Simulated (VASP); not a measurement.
# Si16C16F (a cell with a defect) in VASP: notebook

The runs below take Si16C16F (a cell with a defect) through single point, with PBE.

Program: VASP 6.6.1. These are calculated values, not measurements. Logs are shortened: lines on timing, memory, paths and dates and some standing lists are left out, and cuts for length are marked.

### 1 The cell of the first run

The cell holds a defect, 33 atoms: a = 7.586 Å, b = 7.586 Å, c = 7.586 Å, α = 109.47°, β = 109.47°, γ = 109.47°.

### 2 Single point, PBE

Input file INCAR:

```
ALGO = Normal ; EDIFF = 1E-6
ENCUT = 520 ; GGA = PE
GGA_COMPAT = False ; ISIF = 2
ISMEAR = -1 ; LASPH = True
LCHARG = False ; LREAL = Auto
LWAVE = False ; NBANDS = 90
NELECT = 136.0 ; NELM = 120
PREC = Accurate ; SIGMA = 0.01
```

Input file KPOINTS:

```
k-points
0
Gamma
  1 1 1
```

Input file POSCAR:

```
Si16C16F
1.0
   -4.3797049987      4.3797049987     -4.3797049987
    4.3797049987      4.3797049987      4.3797049987
    4.3797049987     -4.3797049987     -4.3797049987
Si C F
16 16 1
Direct
    0.0001060993     -0.0022806412      0.7471190274
    0.0001054265      0.2473874252      0.4974542225
    0.0001127919      0.5004476031      0.2530511928
    0.0001181929      0.7533172650      0.0001872020
    0.2497905590      0.0031703314      0.5029143315
    0.2531670396      0.2507881448      0.2532441767
    0.2529857979      0.5004510638      0.0001905945
    0.2531693658      0.7534991085      0.7505281311
    0.5028412612      0.0031730376      0.2498638091
    0.4973885575      0.2473942479      0.0001890881
    0.4973854964      0.5004439073      0.7471246363
    0.5028453434      0.7501210506      0.5029158079
    0.7470540133     -0.0022790310      0.0001865992
    0.7472677120      0.2475986019      0.7473359588
    0.7470554201      0.5004472718      0.4974561507
    0.7504532851      0.7535051806      0.2532363016
    0.0001097719      0.0034798416      0.0001858491
    0.0001200830      0.2388519673      0.7385889921
    0.0001065583      0.5004416662      0.5032062443
    0.0001233015      0.7620328310      0.2617643997
    0.2501130664      0.0004451019      0.7501866956
    0.2501102013      0.2504464463      0.5001862151
    0.2617046511      0.5004591318      0.2617688016
    0.2616982726      0.7620313370      0.0001977294
    0.4971037753     -0.0025687698      0.4971738162
    0.5001141830      0.2504498120      0.2501868086
    0.5031492575      0.5004501986      0.0001891534
    0.5001135795      0.7504499971      0.7501892222
    0.7501101573      0.0004479529      0.2501862715
    0.7385164040      0.2388511739      0.0001908178
    0.7385217583      0.5004528229      0.7385910732
    0.7501078974      0.7504466527      0.5001797188
    0.0000666013      0.5003954985      0.0001469419
```

Potentials or basis: VASP PAW PBE potentials, release 64 (Si, C, F).

On the command line:

```
$ cat potpaw_PBE.64/Si/POTCAR potpaw_PBE.64/C/POTCAR potpaw_PBE.64/F/POTCAR > POTCAR
$ mpirun -np 1 vasp_gam > vasp.out
```

OUTCAR:

```text
EDIFF = 1E-6
   ENCUT = 520
   GGA = PE
   ISIF = 2
   ISMEAR = -1
   LASPH = True
   LREAL = Auto
   NELECT = 136.0
   NELM = 120
   PREC = Accurate

 ion  position               nearest neighbor table
   1  0.000  0.998  0.747-  18 1.85  32 1.88  21 1.88  17 1.91  16 3.06   5 3.06  12 3.08  15 3.08
                            10 3.08   8 3.08   4 3.08   2 3.09  14 3.11   7 3.11  13 3.13   6 3.13
   2  0.000  0.247  0.497-  18 1.85  29 1.88  22 1.88  19 1.91  16 3.06   5 3.06   9 3.08  13 3.08
                             6 3.08  11 3.08   3 3.08   1 3.09  14 3.11   7 3.11  15 3.13   8 3.13
   3  0.000  0.500  0.253-  19 1.90  33 1.92  20 1.96  23 1.96  30 1.96  15 3.08   2 3.08   8 3.08
                             6 3.11  16 3.11   5 3.11  10 3.11  13 3.11  12 3.11  14 3.13   7 3.13
   4  0.000  0.753  0.000-  17 1.90  33 1.92  20 1.96  24 1.96  31 1.96  13 3.08   1 3.08   6 3.08
                             8 3.11  16 3.11   9 3.11   5 3.11  15 3.11  11 3.11  14 3.13   3 3.13
   5  0.250  0.003  0.503-  20 1.85  21 1.88  22 1.88  25 1.91   1 3.06   2 3.06  11 3.08  10 3.08
                             8 3.08   6 3.08  14 3.08  16 3.09   3 3.11   4 3.11   9 3.13  12 3.13
   6  0.253  0.251  0.253-  23 1.85  22 1.88  26 1.88  17 1.91  11 3.06  15 3.06   2 3.08  10 3.08
                             5 3.08   9 3.08   4 3.08  12 3.09   3 3.11   7 3.11  13 3.13   1 3.13
   7  0.253  0.500  0.000-  27 1.90  33 1.92  23 1.96  24 1.96  18 1.96  10 3.08  11 3.08  16 3.08
                             8 3.11   6 3.11   9 3.11  12 3.11   1 3.11   2 3.11  14 3.13   3 3.13
   8  0.253  0.753  0.751-  24 1.85  28 1.88  21 1.88  19 1.91  13 3.06  10 3.06  11 3.08   1 3.08
                             5 3.08  12 3.08   3 3.08   9 3.09   4 3.11   7 3.11   2 3.13  15 3.13
   9  0.503  0.003  0.250-  24 1.85  29 1.88  26 1.88  25 1.91  13 3.06  10 3.06   2 3.08  15 3.08
                            16 3.08   6 3.08  14 3.08   8 3.09   7 3.11   4 3.11   5 3.13  12 3.13
  10  0.497  0.247  0.000-  30 1.85  26 1.88  21 1.88  27 1.91   8 3.06   9 3.06  15 3.08   5 3.08
                             6 3.08   1 3.08   7 3.08  13 3.09   3 3.11  14 3.11  16 3.13  11 3.13
  11  0.497  0.500  0.747-  31 1.85  22 1.88  28 1.88  27 1.91   6 3.06  12 3.06   8 3.08   5 3.08
                            13 3.08   2 3.08   7 3.08  15 3.09  14 3.11   4 3.11  16 3.13  10 3.13
  12  0.503  0.750  0.503-  23 1.85  32 1.88  28 1.88  25 1.91  15 3.06  11 3.06   1 3.08  13 3.08
                            16 3.08   8 3.08  14 3.08   6 3.09   7 3.11   3 3.11   9 3.13   5 3.13
  13  0.747  0.998  0.000-  30 1.85  28 1.88  29 1.88  17 1.91   8 3.06   9 3.06  16 3.08   2 3.08
                            12 3.08  11 3.08   4 3.08  10 3.09   3 3.11  14 3.11   6 3.13   1 3.13
  14  0.747  0.248  0.747-  25 1.90  33 1.92  18 1.96  31 1.96  30 1.96   9 3.08   5 3.08  12 3.08
                             1 3.11   2 3.11  11 3.11  13 3.11  15 3.11  10 3.11   3 3.13   7 3.13
  15  0.747  0.500  0.497-  31 1.85  26 1.88  32 1.88  19 1.91  12 3.06   6 3.06  10 3.08   1 3.08
                             9 3.08  16 3.08   3 3.08  11 3.09  14 3.11   4 3.11   2 3.13   8 3.13
  16  0.750  0.754  0.253-  20 1.85  29 1.88  32 1.88  27 1.91   2 3.06   1 3.06  13 3.08  15 3.08
                             9 3.08  12 3.08   7 3.08   5 3.09   4 3.11   3 3.11  10 3.13  11 3.13
  17  0.000  0.003  0.000-   4 1.90  13 1.91   6 1.91   1 1.91
  18  0.000  0.239  0.739-   1 1.85   2 1.85  14 1.96   7 1.96
  19  0.000  0.500  0.503-   3 1.90  15 1.91   2 1.91   8 1.91
  20  0.000  0.762  0.262-   5 1.85  16 1.85   4 1.96   3 1.96
  21  0.250  0.000  0.750-   5 1.88  10 1.88   1 1.88   8 1.88
  22  0.250  0.250  0.500-  11 1.88   2 1.88   6 1.88   5 1.88
[... 9 lines left out ...]
  32  0.750  0.750  0.500-  12 1.88   1 1.88  15 1.88  16 1.88
  33  0.000  0.500  0.000-  14 1.92   3 1.92   7 1.92   4 1.92

  LATTYP: Found a body centered cubic cell.
 ALAT       =     8.7594099974

  Lattice vectors:

 A1 = (  -4.3797049987,   4.3797049987,  -4.3797049987)
 A2 = (   4.3797049987,   4.3797049987,   4.3797049987)
 A3 = (   4.3797049987,  -4.3797049987,  -4.3797049987)

Analysis of symmetry for initial positions (statically):
=====================================================================
 Subroutine PRICEL returns:
 Original cell was already a primitive cell.

 Routine SETGRP: Setting up the symmetry group for a
 body centered cubic supercell.

 Subroutine GETGRP returns: Found  1 space group operations
 (whereof  1 operations were pure point group operations)
 out of a pool of 48 trial point group operations.

The static configuration has the point symmetry C_1 .

Analysis of symmetry for dynamics (positions and initial velocities):
=====================================================================
 Subroutine PRICEL returns:
 Original cell was already a primitive cell.

 Routine SETGRP: Setting up the symmetry group for a
 body centered cubic supercell.

 Subroutine GETGRP returns: Found  1 space group operations
 (whereof  1 operations were pure point group operations)
 out of a pool of 48 trial point group operations.

The dynamic configuration has the point symmetry C_1 .

 Subroutine INISYM returns: Found  1 space group operations
 (whereof  1 operations are pure point group operations),
 and found     1 'primitive' translations

----------------------------------------------------------------------------------------

                                     Primitive cell

  volume of cell :     336.0428

  direct lattice vectors                    reciprocal lattice vectors
    -4.379704999  4.379704999 -4.379704999     0.000000000  0.114162940 -0.114162940
     4.379704999  4.379704999  4.379704999     0.114162940  0.114162940  0.000000000
     4.379704999 -4.379704999 -4.379704999     0.114162940  0.000000000 -0.114162940

  length of vectors
     7.585871580  7.585871580  7.585871580     0.161450778  0.161450778  0.161450778

  position of ions in fractional coordinates (direct lattice)
     0.000106099  0.997719359  0.747119027
     0.000105426  0.247387425  0.497454222
     0.000112792  0.500447603  0.253051193
     0.000118193  0.753317265  0.000187202
     0.249790559  0.003170331  0.502914332
     0.253167040  0.250788145  0.253244177
[... 25 lines left out ...]
     0.750107897  0.750446653  0.500179719
     0.000066601  0.500395498  0.000146942

  ion indices of the primitive-cell ions
   primitive index   ion index
                 1           1
                 2           2
                 3           3
                 4           4
                 5           5
                 6           6
[... 25 lines left out ...]
                32          32
                33          33

----------------------------------------------------------------------------------------

 KPOINTS: k-points

Automatic generation of k-mesh.
 Grid dimensions read from file:
 generate k-points for:    1    1    1

 Generating k-lattice:

  Cartesian coordinates                     Fractional coordinates (reciprocal lattice)
     0.000000000  0.114162940 -0.114162940     1.000000000  0.000000000  0.000000000
     0.114162940  0.114162940  0.000000000     0.000000000  1.000000000  0.000000000
     0.114162940  0.000000000 -0.114162940     0.000000000  0.000000000  1.000000000

  Length of vectors
     0.161450778  0.161450778  0.161450778

  Shift w.r.t. Gamma in fractional coordinates (k-lattice)
     0.000000000  0.000000000  0.000000000

 Subroutine IBZKPT returns following result:
 ===========================================

 Found      1 irreducible k-points:

 Following reciprocal coordinates:
            Coordinates               Weight
  0.000000  0.000000  0.000000      1.000000
   k-points           NKPTS =      1   k-points in BZ     NKDIM =      1   number of bands    NBANDS=     90
   number of dos      NEDOS =    301   number of ions     NIONS =     33
   total plane-waves  NPLWV = 175616
   dimension x,y,z NGX =    56 NGY =   56 NGZ =   56
   dimension x,y,z NGXF=   112 NGYF=  112 NGZF=  112
   ions per type =              16  16   1
   NGX,Y,Z   is equivalent  to a cutoff of  12.27, 12.27, 12.27 a.u.
   NGXF,Y,Z  is equivalent  to a cutoff of  24.55, 24.55, 24.55 a.u.
 SYSTEM =  unknown system
   PREC   = accura    normal or accurate (medium, high low for compatibility)
   ISTART =      0    job   : 0-new  1-cont  2-samecut
   ICHARG =      2    charge: 1-file 2-atom 10-const
   ISPIN  =      1    spin polarized calculation?
   LNONCOLLINEAR =      F non collinear calculations
   LSORBIT =      F    spin-orbit coupling
   LASPH  =      T    aspherical Exc in radial PAW
   ENCUT  =  520.0 eV  38.22 Ry    6.18 a.u.  14.10 14.10 14.10*2*pi/ulx,y,z
   NELM   =    120;   NELMIN=  2; NELMDL= -5     # of ELM steps
   EDIFF  = 0.1E-05   stopping-criterion for ELM
   LREAL  =      T    real-space projection
   EDIFFG = 0.1E-04   stopping-criterion for IOM
   NSW    =      0    number of steps for IOM
   IBRION =     -1    ionic relax: 0-MD 1-quasi-New 2-CG
   NFREE  =      0    steps in history (QN), initial steepest desc. (CG)
   ISIF   =      2    stress and relaxation
   ISYM   =      2    0-nonsym 1-usesym 2-fastsym
   POTIM  = 0.5000    time-step for ionic-motion
   TEBEG  =    0.0;   TEEND  =   0.0 temperature during run
   PSTRESS=    0.0 pullay stress
   NELECT =     136.0000    total number of electrons
   NUPDOWN=      -1.0000    fix difference up-down
   EMIN   =  10.00;   EMAX   =-10.00  energy-range for DOS
   EFERMI =   0.00;   METHOD = LEGACY
   ISMEAR =    -1;   SIGMA  =   0.01  broadening in eV -4-tet -1-fermi 0-gaus
   EFERMI_NEDOS =   21; number of points for ismear=-14 and -15
   IALGO  =     38    algorithm
   IMIX   =      4    mixing-type and parameters
     AMIX     =   0.40;   BMIX     =  1.00
     AMIX_MAG =   1.60;   BMIX_MAG =  1.00
  volume/ion in A,a.u.               =      10.18        68.72
  Fermi-wavevector in a.u.,A,eV,Ry     =   1.210941  2.288346 19.951282  1.466378
  Thomas-Fermi vector in A             =   2.346472
   LORBIT       =      0    0 simple, 1 ext, 2 COOP (PROOUT), +10 PAW based schemes
   GGA     = PE    functional components
   LHFCALC =     F    Hartree Fock is set to
   AEXX    =    0.0000 exact exchange contribution
   IVDW    =     0    specifies the selected vdW correction
   LEPSILON=     F    determine dielectric tensor
   LRPA    =     F    only Hartree local field effects (RPA)
 non-spin polarized calculation
  energy-cutoff  :      520.00
  volume of cell :      336.04
 maximum number of plane-waves:      4475
   NGX = 29   NGY = 29   NGZ = 29

 number of electron     135.9999989 magnetization

 Free energy of the ion-electron system (eV)
  ---------------------------------------------------
  ext. energy  EPLUGINS =         0.00000000
  ---------------------------------------------------
  free energy    TOTEN  =      -228.45600720 eV

  energy without entropy =     -228.45600720  energy(sigma->0) =     -228.45600720

 E-fermi :   8.6087     XC(G=0): -11.4068

 val. band max:        8.2959996516   @ k =   0.0000   0.0000   0.0000
 cond. band min:       9.4696176718   @ k =   0.0000   0.0000   0.0000
 fundamental gap:      1.1736180202
 Fermi energy:         8.6087241814

 k-point     1 :       0.0000    0.0000    0.0000
  band No.  band energies     occupation
      1     -18.1398      2.00000
      2      -7.0550      2.00000
      3      -4.4469      2.00000
      4      -4.4466      2.00000
      5      -4.4465      2.00000
      6      -4.3109      2.00000
[... 72 lines left out ...]
     79      13.5635      0.00000
     80      13.5636      0.00000
 [bands above 80 left out]

------------------------ aborting loop because EDIFF is reached ----------------------------------------

  FORCE on cell =-STRESS in cart. coord.  units (eV):
  Direction    XX          YY          ZZ          XY          YZ          ZX
  --------------------------------------------------------------------------------------
  -------------------------------------------------------------------------------------
  Total       27.3894477     27.3816189     27.3802952      0.0071490      0.0027984      0.0021948
  in kB      130.5868027    130.5494770    130.5431658      0.0340850      0.0133424      0.0104642
  external PRESSURE =     130.5598152 kB  Pullay stress =       0.0000000 kB

 VOLUME and BASIS-vectors are now :
 -----------------------------------------------------------------------------
  energy-cutoff  :      520.00
  volume of cell :      336.04
      direct lattice vectors                 reciprocal lattice vectors
    -4.379704999  4.379704999 -4.379704999     0.000000000  0.114162940 -0.114162940
     4.379704999  4.379704999  4.379704999     0.114162940  0.114162940  0.000000000
     4.379704999 -4.379704999 -4.379704999     0.114162940  0.000000000 -0.114162940

 POSITION                                       TOTAL-FORCE (eV/Angst)
 -----------------------------------------------------------------------------------
      7.64141      1.09802      1.09709         0.102192     -0.014330     -0.015033
      3.26172     -1.09476     -1.09568         0.103004      0.013050      0.012135
      3.29961      1.08402      1.08303        -0.164070      0.161360      0.162152
      3.29961      3.29901      3.29797        -0.161190     -0.161437     -0.159612
      1.12249     -1.09472     -3.28274        -0.102390      0.012616     -0.012707
      1.09872      1.09804     -1.11955        -0.015258     -0.014033      0.101648
[... 25 lines left out ...]
      2.19212      4.38135     -2.18916         0.003127      0.003254      0.000361
      2.19194      2.19123      2.19065         0.002604      0.002772     -0.000284
 -----------------------------------------------------------------------------------
    total drift:                                0.017892      0.023099      0.012998

  FREE ENERGIE OF THE ION-ELECTRON SYSTEM (eV)
  ---------------------------------------------------
  free  energy   TOTEN  =      -228.4560072018 eV

  energy  without entropy=     -228.4560072018  energy(sigma->0) =     -228.45600720
```

Wall time 85 s (1 thread of Intel Xeon (Emerald Rapids), shared host); peak memory 0.39 GiB.

Results:

| Quantity | Value |
| --- | --- |
| Free energy | -228.4560 eV |
| Largest force | 0.282 eV/Å |

Forces on the atoms (eV/Å):
```
Si   0.102 -0.014 -0.015
Si   0.103  0.013  0.012
Si  -0.164  0.161  0.162
Si  -0.161 -0.161 -0.160
Si  -0.102  0.013 -0.013
Si  -0.015 -0.014  0.102
Si   0.161 -0.164  0.163
Si  -0.014 -0.102  0.014
Si   0.013 -0.103 -0.013
Si   0.012  0.102  0.013
Si   0.013 -0.013 -0.103
Si   0.014  0.012  0.103
Si  -0.014  0.102 -0.014
Si   0.162  0.161 -0.163
Si  -0.013  0.013 -0.102
Si  -0.102 -0.014  0.013
C    0.015  0.017  0.017
C    0.021 -0.003  0.000
C    0.017 -0.018 -0.019
C   -0.017  0.000 -0.001
C    0.004  0.002  0.001
C    0.004  0.003  0.001
C   -0.001 -0.002  0.018
C   -0.003 -0.017 -0.001
C   -0.023 -0.022  0.018
C    0.004  0.002  0.001
C   -0.021  0.017 -0.019
C    0.003  0.002  0.001
C    0.003  0.003  0.001
C   -0.003  0.020  0.000
C   -0.003 -0.001 -0.018
C    0.003  0.003  0.000
F    0.003  0.003  0.000
```

Levels at points of the mesh, in eV from the Fermi level:
```csv
k point,band 66,band 67,band 68,band 69,band 70,band 71
"(0.00, 0.00, 0.00)",-0.31,-0.31,-0.31,0.86,0.86,1.94
```

Caveat: the k points lie up to 1.01 Å⁻¹ apart, too coarse for converged energies, forces and pressures; the cell carries a net charge on a neutralising background, which shifts energy and pressure; the cell is charged against a uniform background, so pressure and absolute levels hang on convention.

(Part 1 of 2 ends here.)
